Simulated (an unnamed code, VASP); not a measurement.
# Cross-check of LaS between VASP and the unnamed code

One calculation is typed for both programs; each brings its own data sets and cutoff. How far apart do they land?

Calculated with the unnamed code; plane waves, with VASP 6.6.1 beside it; relaxation of cell and atoms at r2SCAN.

## (1) The structure

Symmetry: Fm-3m, No. 225, cubic system. The conventional cell has a = 5.854 Å, b = 5.854 Å, c = 5.854 Å, α = 90.00°, β = 90.00°, γ = 90.00°. Nearest to La lie 6 S at 2.93 Å. Nearest to S lie 6 La at 2.93 Å. Farther neighbours and most contacts between anions are not listed.

## (2) the unnamed code: relaxation of cell and atoms, r2SCAN

The unnamed code runs on its default PAW (the set named soft_2) files.

The relaxed volume is the usual yardstick between codes: its relative difference is about their pressure difference at one cell divided by the bulk modulus.

input.yaml

```yaml
crystal:
  lattice:
    - [0.0, 2.927, 2.927]
    - [2.927, 0.0, 2.927]
    - [2.927, 2.927, 0.0]
  atoms:
    - { symbol: La, position: [0.0, 0.0, 0.0] }
    - { symbol: S, position: [0.5, 0.5, 0.5] }
hamiltonian:
  xc: r2scan
  pseudopotentials: { kind: paw }
kpoints:
  mp_grid: { grid: [7, 7, 7] }
scf:
  occupations: { method: fermi_dirac, width: 0.05 }
relax:
  f_tol: 0.01
  max_steps: 60
  cell: { stress_tol: 0.05 }
output:
  forces: true
  stress: true
```

Run with:

```bash
$ dft run input.yaml --threads 4 --pin off --max-ram 9216MiB --backend cpu --events-out ev --progress --plain --runs-dir out
```

Numbers of over 12 decimals in the logs are rounded to 6 here.

The log of the run:

```text
Engine: dft, aarch64-unknown-linux-gnu
Pseudopotentials: kind: paw
Pseudopotential: La, paw, valence charge 11, recommended cutoff 500 eV (meta_gga), La.paw
Pseudopotential: S, paw, valence charge 6, recommended cutoff 500 eV (meta_gga), S.paw
Functional definition: r2SCAN
  parameter k0 = 0.174
  parameter k1 = 0.065
  parameter a1 = 4.9479
  exchange = r2scan_x(k0 = k0, k1 = k1, a1 = a1)
  correlation = r2scan_c
Crystal: 2 atoms, lattice volume = 50.153 Å³
Basis set: ecut = 500 eV, 1243 PW (Γ), exchange–correlation on 128×128×128 points (64 copies of the dense FFT grid, shifted against one another)
Bands: 13, of which v1, the nominal top of the filled ones, is band 9 counted from 1 (8 counted from 0)
Symmetry: 48 space group operations
Space group: Fm-3m (ITA 225), of the structure as read, at distance tolerance 3.7e-5 Å
k-points: 20 of 343
Non-local potential: La, projectors of the file, l = 0: 3, l = 1: 2, l = 2: 2, l = 3: 3
Non-local potential: S, projectors of the file, l = 0: 2, l = 1: 2, l = 2: 2
PAW form: soft (Blöchl's): semilocal exchange-correlation on the pseudo side does not see the compensation charge
PAW frozen core: La, regenerated for the run's functional (the file was generated under x = pbe(κ = 0.804, μ = 0.219515), c = pbe(β = 0.066725))
PAW frozen core: S, regenerated for the run's functional (the file was generated under x = pbe(κ = 0.804, μ = 0.219515), c = pbe(β = 0.066725))
PAW one-centre angular grid: La, 974 points (default); XC on 160 Gauss nodes
PAW one-centre angular grid: S, 302 points (default); XC on 160 Gauss nodes
Initial density: superposition of atomic densities (neutral atoms: chi_scale 0, normalization atom), corrected by the library's trained network
Initial wavefunctions: pseudopotential atomic-orbital guess
Functional: x = r2scan, c = r2scan; τ floored in thin density (d = 2e-4 eV/Å³)
SCF iter   1: F=—  HF=-7175.299810 eV  |F-HF|=—  |Δ(HF+E_count)|=         —  Δρ=8.55e-3  dr2=4.50e-2  dr2_τ=9.71e-3  ethr=1.77e-3  ⟨swp⟩=4.8  Hψ=1340  notcnv=0
preconditioner: auto → Kerker (q_TF=auto, 2.278 Å⁻¹)  [metal: Δε(μ)=0.046 eV  Ē_g=12.798 eV  σ=0.050 eV  W_gap=0.23  n_scr=14 (ndim 8)  ℏωp=20.3 eV  f_vac=0.000  D(μ)=1.53/eV (n_scr^D=14)]
SCF iter   2: F=—  HF=-7175.355240 eV  |F-HF|=—  |Δ(HF+E_count)|=   5.54e-2  Δρ=4.48e-3  dr2=1.36e-2  dr2_τ=4.13e-4  ethr=2.65e-4  ⟨swp⟩=3.0  Hψ=719  notcnv=0
SCF iter   3: F=—  HF=-7175.351677 eV  |F-HF|=—  |Δ(HF+E_count)|=   3.56e-3  Δρ=9.59e-4  dr2=3.20e-4  dr2_τ=6.97e-5  ethr=8.03e-5  ⟨swp⟩=3.0  Hψ=575  notcnv=0
SCF iter   4: F=—  HF=-7175.351795 eV  |F-HF|=—  |Δ(HF+E_count)|=   1.18e-4  Δρ=3.38e-4  dr2=6.84e-5  dr2_τ=4.38e-6  ethr=1.88e-6  ⟨swp⟩=2.0  Hψ=507  notcnv=0
SCF iter   5: F=—  HF=-7175.351803 eV  |F-HF|=—  |Δ(HF+E_count)|=   7.25e-6  Δρ=6.88e-5  dr2=3.05e-6  dr2_τ=5.75e-8  ethr=4.03e-7  ⟨swp⟩=2.9  Hψ=444  notcnv=0
SCF iter   6: F=-7175.351803 eV  HF=-7175.351803 eV  |F-HF|=9.76e-9  |Δ(HF+E_count)|=   7.61e-7  Δρ=1.08e-5  dr2=6.36e-8  dr2_τ=2.37e-9  ethr=5.88e-10  ⟨swp⟩=4.0  Hψ=1092  notcnv=0
SCF 1 converged in 6 iterations: F = -7175.351803 eV  dr2 = 6.36e-8
  greatest PAW one-centre occupation: 0.965 electrons in one spin orbital (limit 2), on the La atom at site 0 (counted from 0), in its partial waves of l = 0
relax step   1: F+E_penalty+E_count = -7175.35180335 eV  Δ(F+E_penalty+E_count) = +0.000e0 eV  max|allowed force component| = 2.087e-30 eV/Å  Δτ_max = 0.0000 Å  P = +1.634 GPa  Ω = 50.153 Å³  (6 SCF iters, dr2 threshold 1.00e-7 eV, accepted)
[...]
relax step   2: F+E_penalty+E_count = -7175.34779370 eV  Δ(F+E_penalty+E_count) = +4.010e-3 eV  max|allowed force component| = 1.065e-29 eV/Å  Δτ_max = 0.0000 Å  P = -1.996 GPa  Ω = 52.405 Å³  energy of the carried Pulay correction = -4.406e-4 eV  (5 SCF iters, dr2 threshold 2.00e-7 eV, rejected (line search))
[...]
relax step   3: F+E_penalty+E_count = -7175.35634280 eV  Δ(F+E_penalty+E_count) = -4.539e-3 eV  max|allowed force component| = 1.512e-29 eV/Å  Δτ_max = 0.0000 Å  P = -0.069 GPa  Ω = 51.142 Å³  energy of the carried Pulay correction = -1.975e-4 eV  (9 SCF iters, accepted)
[...]
relax step   4: F+E_penalty+E_count = -7175.35635980 eV  Δ(F+E_penalty+E_count) = -1.700e-5 eV  max|allowed force component| = 4.339e-30 eV/Å  Δτ_max = 0.0000 Å  P = -0.002 GPa  Ω = 51.101 Å³  energy of the carried Pulay correction = -1.895e-4 eV  (4 SCF iters, dr2 threshold 1.18e-8 eV, accepted)
[...]
relax step   5: F+E_penalty+E_count = -7175.35654678 eV  Δ(F+E_penalty+E_count) = -1.870e-4 eV  max|allowed force component| = 4.536e-30 eV/Å  Δτ_max = 0.0000 Å  P = -0.002 GPa  Ω = 51.101 Å³  stress off target by 1.79e-3 GPa  SCF on the basis re-selected at this cell (its energy is not comparable with the rows above)  (5 SCF iters)
basis re-selected at this cell: Δ(F+E_penalty+E_count) = -1.870e-4 eV, ΔP = +0.000 GPa vs the last step (what re-selecting the basis moved, of the pressure what is left beyond the Pulay correction that the steps carried, after the strain that the cell walked since its last selection, with what the two solves' SCF thresholds leave and, on support functions, any second-order correction that the steps lacked; it is no m [...]
SCF converged after 5 iterations
Free energy (F): -7175.356547 eV
Harris-Foulkes:  -7175.356547 eV  (|F-HF|=9.09e-13)
Internal energy: -7175.343731 eV  (E = F + TS)
E sigma→0 (E₀):  -7175.350139 eV
Entropy (-TS):   -0.012816 eV (-6.408 meV/atom)
Fermi energy:    11.847323 eV
--- Per-component energies (eV) ---
  E_band       = -33.424304
  E_kinetic    = 300.446893
  E_local      = -395.725443  (includes V_loc(G=0)·N_el)
  E_nonlocal   = 122.868098
  E_hartree    = 125.870741
  E_xc         = -225.298179
  E_vxc        = -256.380837  (∫ρ·V_xc dr)
  E_paw        = -6047.852604  (= ΣΔE_a)
  E_vpaw       = -68.735092  (= ΣTr[D̂ρ^β])
  E_aug_tail   = 0.000001  (compensation charges beyond the density's cutoff)
  E_vtau       = 12.360621  (kinetic-family band-sum trace: ∫τ·v_τ [+ j·A + Jᵃ·Aᵃ] dr)
  E_ewald      = -1055.611984
  E_core_change = -0.041254  (= ΣΔE_core)
  E_smearing   = -0.012816  (= −TS)
  E_closure    = 0.000000  (closes the sum)
  Σ components = -7175.356547   (vs F -7175.356547, Δ=0.00e0)
--- Forces (eV/Å), atoms counted from 1 ---
  atom   1  La    -0.00000000     0.00000000     0.00000000
  atom   2  S      0.00000000    -0.00000000     0.00000000
  max |Σ_I F_I| component: 6.71e-30 eV/Å
--- Stress (GPa, compression-positive) ---
       -0.001785      -0.000000      -0.000000
       -0.000000      -0.001785      -0.000000
       -0.000000      -0.000000      -0.001785
  P = ⅓ Tr σ = -0.0018 GPa (-0.018 kbar)
--- Relaxed structure (4 steps of the walk, 3 accepted, 1 SCFs on fresh bases) ---
  F+E_penalty+E_count = -7175.35654678 eV   max|allowed force component| = 4.536e-30 eV/Å   (the final SCF, on the basis selected at the relaxed cell)
  cell:  # Å, volume = 51.1014 Å³
    - [0, 2.945333, 2.945333]
    - [2.945333, 0, 2.945333]
    - [2.945333, 2.945333, 0]
  atoms:
    - { symbol: La, position: [0, 0, 0] }
    - { symbol: S, position: [0.500000, 0.500000, 0.500000] }
```

Elapsed: 4.7 s, on 4 threads of Arm Neoverse V1, shared host; peak memory 0.48 GiB; 16 s of CPU time.

## (3) VASP: relaxation of cell and atoms, r2SCAN

The same cell, functional, mesh and smearing now go to VASP, with its own data sets and cutoff.

Lines of VASP's logs that name or quote its potential files are left out.

INCAR

```
SYSTEM = LaS
PREC = Accurate
ENCUT = 520
EDIFF = 1E-06
NELM = 100
ISMEAR = -1
SIGMA = 0.05
LREAL = .FALSE.
ALGO = Normal
METAGGA = R2SCAN
LASPH = .TRUE.
NBANDS = 14
LORBIT = 11
LWAVE = .FALSE.
LCHARG = .FALSE.
KPAR = 2
IBRION = 2
NSW = 60
ISIF = 3
EDIFFG = -0.01
```

POSCAR

```
LaS
1.0
    0.0000000000      2.9270000000      2.9270000000
    2.9270000000      0.0000000000      2.9270000000
    2.9270000000      2.9270000000      0.0000000000
La S
1 1
Direct
    0.0000000000      0.0000000000      0.0000000000
    0.5000000000      0.5000000000      0.5000000000
```

KPOINTS

```
Automatic mesh
0
Gamma
7 7 7
0 0 0
```

The projector-augmented-wave data sets are La and S (PBE family, release 64).

Run with:

```bash
$ mpirun -np 2 vasp_std
```

The log of the run:

```text
[banner, memory and clock lines left out]
running    2 mpi-ranks, on    1 nodes
 distrk:  each k-point on    1 cores,    2 groups
 distr:  one band on    1 cores,    1 groups

 POSCAR found type information on POSCAR LaS
 POSCAR found :  2 types and       2 ions
|                                                                             |
|               ----> ADVICE to this user running VASP <----                  |
|                                                                             |
|     You enforced a specific xc type in the INCAR file but a different       |
|     [... a line on the potential file left out ...]
|     I HOPE YOU KNOW WHAT YOU ARE DOING!                                     |
|                                                                             |

 LDA part: xc-table for (None), standard interpolation
 POSCAR, INCAR and KPOINTS ok, starting setup
 FFT: planning ... GRIDC
 FFT: planning ... GRID_SOFT
 FFT: planning ... GRID
 WAVECAR not read
 entering main loop
       N       E                     dE             d eps       ncg     rms          rms(c)
DAV:   1     0.124503577530E+03    0.12450E+03   -0.63549E+03   560   0.169E+03
DAV:   2    -0.293326448851E+02   -0.15384E+03   -0.14616E+03   768   0.246E+02
DAV:   3    -0.463800589445E+02   -0.17047E+02   -0.16347E+02   892   0.118E+02
DAV:   4    -0.471620809019E+02   -0.78202E+00   -0.77005E+00  1002   0.216E+01
DAV:   5    -0.472126432339E+02   -0.50562E-01   -0.48136E-01   826   0.482E+00    0.543E+00
DAV:   6    -0.425947684697E+02    0.46179E+01   -0.13530E+00   896   0.893E+00    0.414E+00
DAV:   7    -0.426169066382E+02   -0.22138E-01   -0.47535E-01   936   0.479E+00    0.154E+00
DAV:   8    -0.426173411343E+02   -0.43450E-03   -0.10363E-01  1000   0.255E+00    0.982E-01
DAV:   9    -0.426215240292E+02   -0.41829E-02   -0.19032E-02   960   0.104E+00    0.261E-01
DAV:  10    -0.426213874822E+02    0.13655E-03   -0.17363E-03  1018   0.409E-01    0.134E-01
DAV:  11    -0.426218678683E+02   -0.48039E-03   -0.88642E-04   824   0.310E-01    0.226E-02
DAV:  12    -0.426218589613E+02    0.89071E-05   -0.17401E-04   988   0.165E-01    0.399E-02
DAV:  13    -0.426218769542E+02   -0.17993E-04   -0.76625E-05   756   0.716E-02    0.973E-03
DAV:  14    -0.426218803156E+02   -0.33614E-05   -0.22137E-05  1084   0.358E-02    0.644E-03
DAV:  15    -0.426218802710E+02    0.44611E-07   -0.30667E-06   774   0.136E-02
   1 F= -.42621880E+02 E0= -.42615606E+02  d E =-.426219E+02
 curvature:   0.00 expect dE= 0.000E+00 dE for cont linesearch  0.000E+00
 trial: gam= 0.00000 g(F)=  0.184E-57 g(S)=  0.132E-01 ort = 0.000E+00 (trialstep = 0.100E+01)
 search vector abs. value=  0.132E-01
 bond charge predicted
       N       E                     dE             d eps       ncg     rms          rms(c)
DAV:   1    -0.426779498169E+02   -0.56070E-01   -0.22669E+00   734   0.139E+01    0.163E+00
DAV:   2    -0.426318858157E+02    0.46064E-01   -0.21628E-01   960   0.584E+00    0.676E-01
DAV:   3    -0.426220261000E+02    0.98597E-02   -0.44853E-02   948   0.184E+00    0.263E-01
DAV:   4    -0.426222171049E+02   -0.19100E-03   -0.12812E-03  1042   0.278E-01    0.210E-01
DAV:   5    -0.426222065503E+02    0.10555E-04   -0.76294E-04   930   0.210E-01    0.305E-02
DAV:   6    -0.426222139218E+02   -0.73715E-05   -0.77205E-05   952   0.725E-02    0.177E-02
DAV:   7    -0.426222183707E+02   -0.44489E-05   -0.21393E-05   938   0.421E-02    0.729E-03
DAV:   8    -0.426222175748E+02    0.79586E-06   -0.11722E-05   962   0.233E-02    0.409E-03
DAV:   9    -0.426222171124E+02    0.46246E-06   -0.10574E-06   566   0.851E-03
   2 F= -.42622217E+02 E0= -.42615757E+02  d E =-.336841E-03
 trial-energy change:   -0.000337  1 .order   -0.000526   -0.013248    0.012196
 step:   0.5095(harm=  0.5207)  dis= 0.00000  next Energy=   -42.625230 (dE=-0.335E-02)
 bond charge predicted
       N       E                     dE             d eps       ncg     rms          rms(c)
DAV:   1    -0.426385219342E+02   -0.16304E-01   -0.54590E-01   746   0.698E+00    0.806E-01
DAV:   2    -0.426279872126E+02    0.10535E-01   -0.40197E-02   918   0.261E+00    0.346E-01
DAV:   3    -0.426251163599E+02    0.28709E-02   -0.14631E-02   918   0.111E+00    0.171E-01
DAV:   4    -0.426251568359E+02   -0.40476E-04   -0.56536E-04   974   0.223E-01    0.113E-01
DAV:   5    -0.426252090059E+02   -0.52170E-04   -0.23614E-04   920   0.116E-01    0.398E-02
DAV:   6    -0.426252273118E+02   -0.18306E-04   -0.75255E-05  1002   0.585E-02    0.191E-02
DAV:   7    -0.426252263596E+02    0.95221E-06   -0.45376E-06   764   0.141E-02
   3 F= -.42625226E+02 E0= -.42618858E+02  d E =-.334609E-02
 curvature:  -0.26 expect dE=-0.945E-06 dE for cont linesearch -0.945E-06
 trial: gam= 0.00000 g(F)=  0.602E-61 g(S)=  0.363E-05 ort =-0.219E-03 (trialstep = 0.902E+00)
 search vector abs. value=  0.363E-05
 reached required accuracy - stopping structural energy minimisation
```

Parts of OUTCAR (step 3):

```text
ion  position               nearest neighbor table
   1  0.000  0.000  0.000-   2 2.93   2 2.93   2 2.93   2 2.93   2 2.93   2 2.93
   2  0.500  0.500  0.500-   1 2.93   1 2.93   1 2.93   1 2.93   1 2.93   1 2.93

  LATTYP: Found a face centered cubic cell.
 ALAT       =     5.8540000000

 Subroutine GETGRP returns: Found 48 space group operations
 (whereof 48 operations were pure point group operations)

The static configuration has the point symmetry O_h .

 Found     20 irreducible k-points:

   k-points           NKPTS =     20   k-points in BZ     NKDIM =     20   number of bands    NBANDS=     14

   dimension x,y,z NGX =    32 NGY =   32 NGZ =   32
   dimension x,y,z NGXF=    64 NGYF=   64 NGZF=   64

   ENCUT  =  520.0 eV  38.22 Ry    6.18 a.u.   7.70  7.70  7.70*2*pi/ulx,y,z

   NELECT =      17.0000    total number of electrons

 k-points in reciprocal lattice and weights: Automatic mesh
   0.00000000  0.00000000  0.00000000       0.003
   0.14285714  0.00000000  0.00000000       0.023
   0.28571429  0.00000000  0.00000000       0.023
   0.42857143  0.00000000  0.00000000       0.023
   0.14285714  0.14285714  0.00000000       0.017
   0.28571429  0.14285714  0.00000000       0.070
   0.42857143  0.14285714  0.00000000       0.070
  -0.42857143  0.14285714  0.00000000       0.070
  -0.28571429  0.14285714  0.00000000       0.070
[...]
-0.42857143  0.42857143  0.14285714       0.070
  -0.28571429  0.42857143  0.14285714       0.070

 average (electrostatic) potential at core
       1-101.3839       2 -86.5452

 E-fermi :   9.1168

 k-point     1 :       0.0000    0.0000    0.0000
  band No.  band energies     occupation
    ...
      4      -8.5666      2.00000
      5      -5.7656      2.00000
      6       5.3044      2.00000
      7       5.3044      2.00000
      8       5.3044      2.00000
      9       9.1810      0.43387
     10       9.1810      0.43387
     11       9.1810      0.43387
     12      10.1890      0.00000
     13      10.1890      0.00000
    ...

 k-point     2 :       0.1429    0.0000    0.0000
  band No.  band energies     occupation
    ...
      5      -5.4171      2.00000
      6       4.7048      2.00000
      7       4.9321      2.00000
      8       4.9321      2.00000
      9       9.1443      0.73235
     10       9.4766      0.00150
     11       9.4766      0.00150
     12      10.6199      0.00000
     13      10.6199      0.00000
     14      10.7715      0.00000

 k-point     3 :       0.2857    0.0000    0.0000
  band No.  band energies     occupation
    ...
      4      -8.5979      2.00000
      5      -4.7755      2.00000
      6       3.6601      2.00000
      7       4.2941      2.00000
      8       4.2941      2.00000
      9       9.4303      0.00378
     10      10.1651      0.00000
     11      10.1651      0.00000
     12      10.9623      0.00000
     13      10.9623      0.00000
    ...

  Total       -0.0070831     -0.0070831     -0.0070831      0.0000000      0.0000000      0.0000000
  in kB       -0.2227436     -0.2227436     -0.2227436      0.0000000      0.0000000      0.0000000
  external PRESSURE =      -0.2227436 kB  Pullay stress =       0.0000000 kB

  energy-cutoff  :      520.00
  volume of cell :       50.95
      direct lattice vectors                 reciprocal lattice vectors
    -0.000000000  2.942392352  2.942392352    -0.169929751  0.169929751  0.169929751
     2.942392352 -0.000000000  2.942392352     0.169929751 -0.169929751  0.169929751
     2.942392352  2.942392352  0.000000000     0.169929751  0.169929751 -0.169929751

 POSITION                                       TOTAL-FORCE (eV/Angst)
 -----------------------------------------------------------------------------------
     -0.00000      0.00000      0.00000         0.000000      0.000000     -0.000000
      2.94239      2.94239      2.94239         0.000000     -0.000000      0.000000
 -----------------------------------------------------------------------------------
    total drift:                               -0.000000     -0.000000     -0.000000

  FREE ENERGIE OF THE ION-ELECTRON SYSTEM (eV)
  ---------------------------------------------------
  free  energy   TOTEN  =       -42.6252263596 eV

  energy  without entropy=      -42.6124896705  energy(sigma->0) =      -42.61885802

 reached required accuracy - stopping structural energy minimisation

 total charge
# of ion       s       p       d       f       tot
--------------------------------------------------
    1        1.980   5.677   0.711   0.163   8.531
    2        1.311   2.467   0.000   0.000   3.777
--------------------------------------------------
tot          3.291   8.144   0.711   0.163  12.308

[... 3 further parts left out ...]
```

## (4) Side by side

Known differences besides the PAW data sets themselves: VASP keeps PBE cores, the unnamed code makes them for the functional; both relaxations stop at a tolerance, which leaves soft axes loose, and VASP keeps its plane-wave basis; the cutoff is 500 eV in the unnamed code and 520 eV in VASP; the unnamed code adds a Pulay correction to the stress that steers its cell, VASP none. Total energies have different zeros and are not compared.

The two programs side by side:

```
                                         quantity  unnamed  VASP  difference
                                      volume (Å³)   51.10  50.95     +0.30 %
edge a after relaxation, in the typed setting (Å)   4.165  4.161     +0.10 %
```

The walks stopped with 0.00 GPa left in the unnamed code and -0.02 GPa in VASP; each walk ends within a tolerance, so the volume difference is uncertain by about these residues over the bulk modulus, most in soft cells.

## (5) What came out

```json
{
 "difference in volume (relaxation of cell and atoms, r2SCAN)": "0.30 %"
}
```

The difference in volume is 0.30 % (relaxation of cell and atoms, r2SCAN), within the 1.2 % picked in this series as the mark of a large difference, as far as the stopping tolerances let one tell. Differences of this kind measure data sets and numerical settings, not the functional's error against experiment.

[Lines on the potential files, build, host, timing and source positions are cut from VASP's logs without a mark.]

[Logs are printed without paths, hosts, clocks, repeated set-up lines and the standing remarks that a program may print on its own settings, such as how far it seeks lower states.]

[Hosts, paths, dates, database ids (printed as entryN), source tags and the programs' standing remarks are cut or masked in the printed files.]
